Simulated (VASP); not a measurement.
Set up this calculation in VASP 6.6.1, as the native input.

| Property | Result |
| --- | --- |
| Task | single point |
| Functional | PBEsol |
| Potentials or basis | VASP PAW PBE potentials, release 64 (Na_pv, Se) |
| Cutoff | 520 eV |
| k mesh | 4 × 4 × 2 |
| Occupations | gaussian, width 0.01 eV |
| Spin | no spin polarisation |
| Dipole correction | no |
| Further INCAR settings | ALGO = Fast; EDIFF = 1e-06; NBANDS = 36 |

The structure of NaSe lies in POSCAR:

```
NaSe
1.0
    4.6485300000      0.0000000000      0.0000000000
   -2.3242650000      4.0257450000      0.0000000000
    0.0000000000      0.0000000000     10.7614490000
Na Se
4 4
Direct
    0.0000000000      0.0000000000      0.0000000000
    0.0064536531      0.0000000000      0.5000000000
    0.3333333333      0.6666666667      0.2500000000
    0.6666666667      0.3333333333      0.7500000000
    0.3333333333      0.6666666667      0.6363620000
    0.6666666667      0.3333333333      0.1363620000
    0.6666666667      0.3333333333      0.3636380000
    0.3333333333      0.6666666667      0.8636380000
```

The cell comes from a database or a generator and needn't be the stable form of this composition.

These files were run (other wordings do the same):

INCAR

```
ALGO = Fast ; EDIFF = 1E-6
ENCUT = 520 ; GGA = PS
ISIF = 2 ; ISMEAR = 0
LASPH = T ; LCHARG = F
LREAL = F ; LWAVE = F
NBANDS = 36 ; NELM = 100
PREC = Accurate ; SIGMA = 0.01
```

KPOINTS

```
k-points
0
Gamma
  4 4 2
```

Potentials or basis: VASP PAW PBE potentials, release 64 (Na_pv, Se).

Command:

```bash
$ cat potpaw_PBE.64/Na_pv/POTCAR potpaw_PBE.64/Se/POTCAR > POTCAR
$ mpirun -np 1 vasp_std > vasp.out
```

Results of the run:

```
Pressure               : -0.1 GPa
Largest force          : 0.109 eV/Å
Band gap on the k mesh : 0.40 eV, direct
```

Caveat: the PAW data sets were made with another functional, which shifts forces and pressure a little.

Wall time 69 s on 1 thread of Intel(R) Xeon(R) 6975P-C (Granite Rapids), on a shared host, peak memory 0.34 GiB.
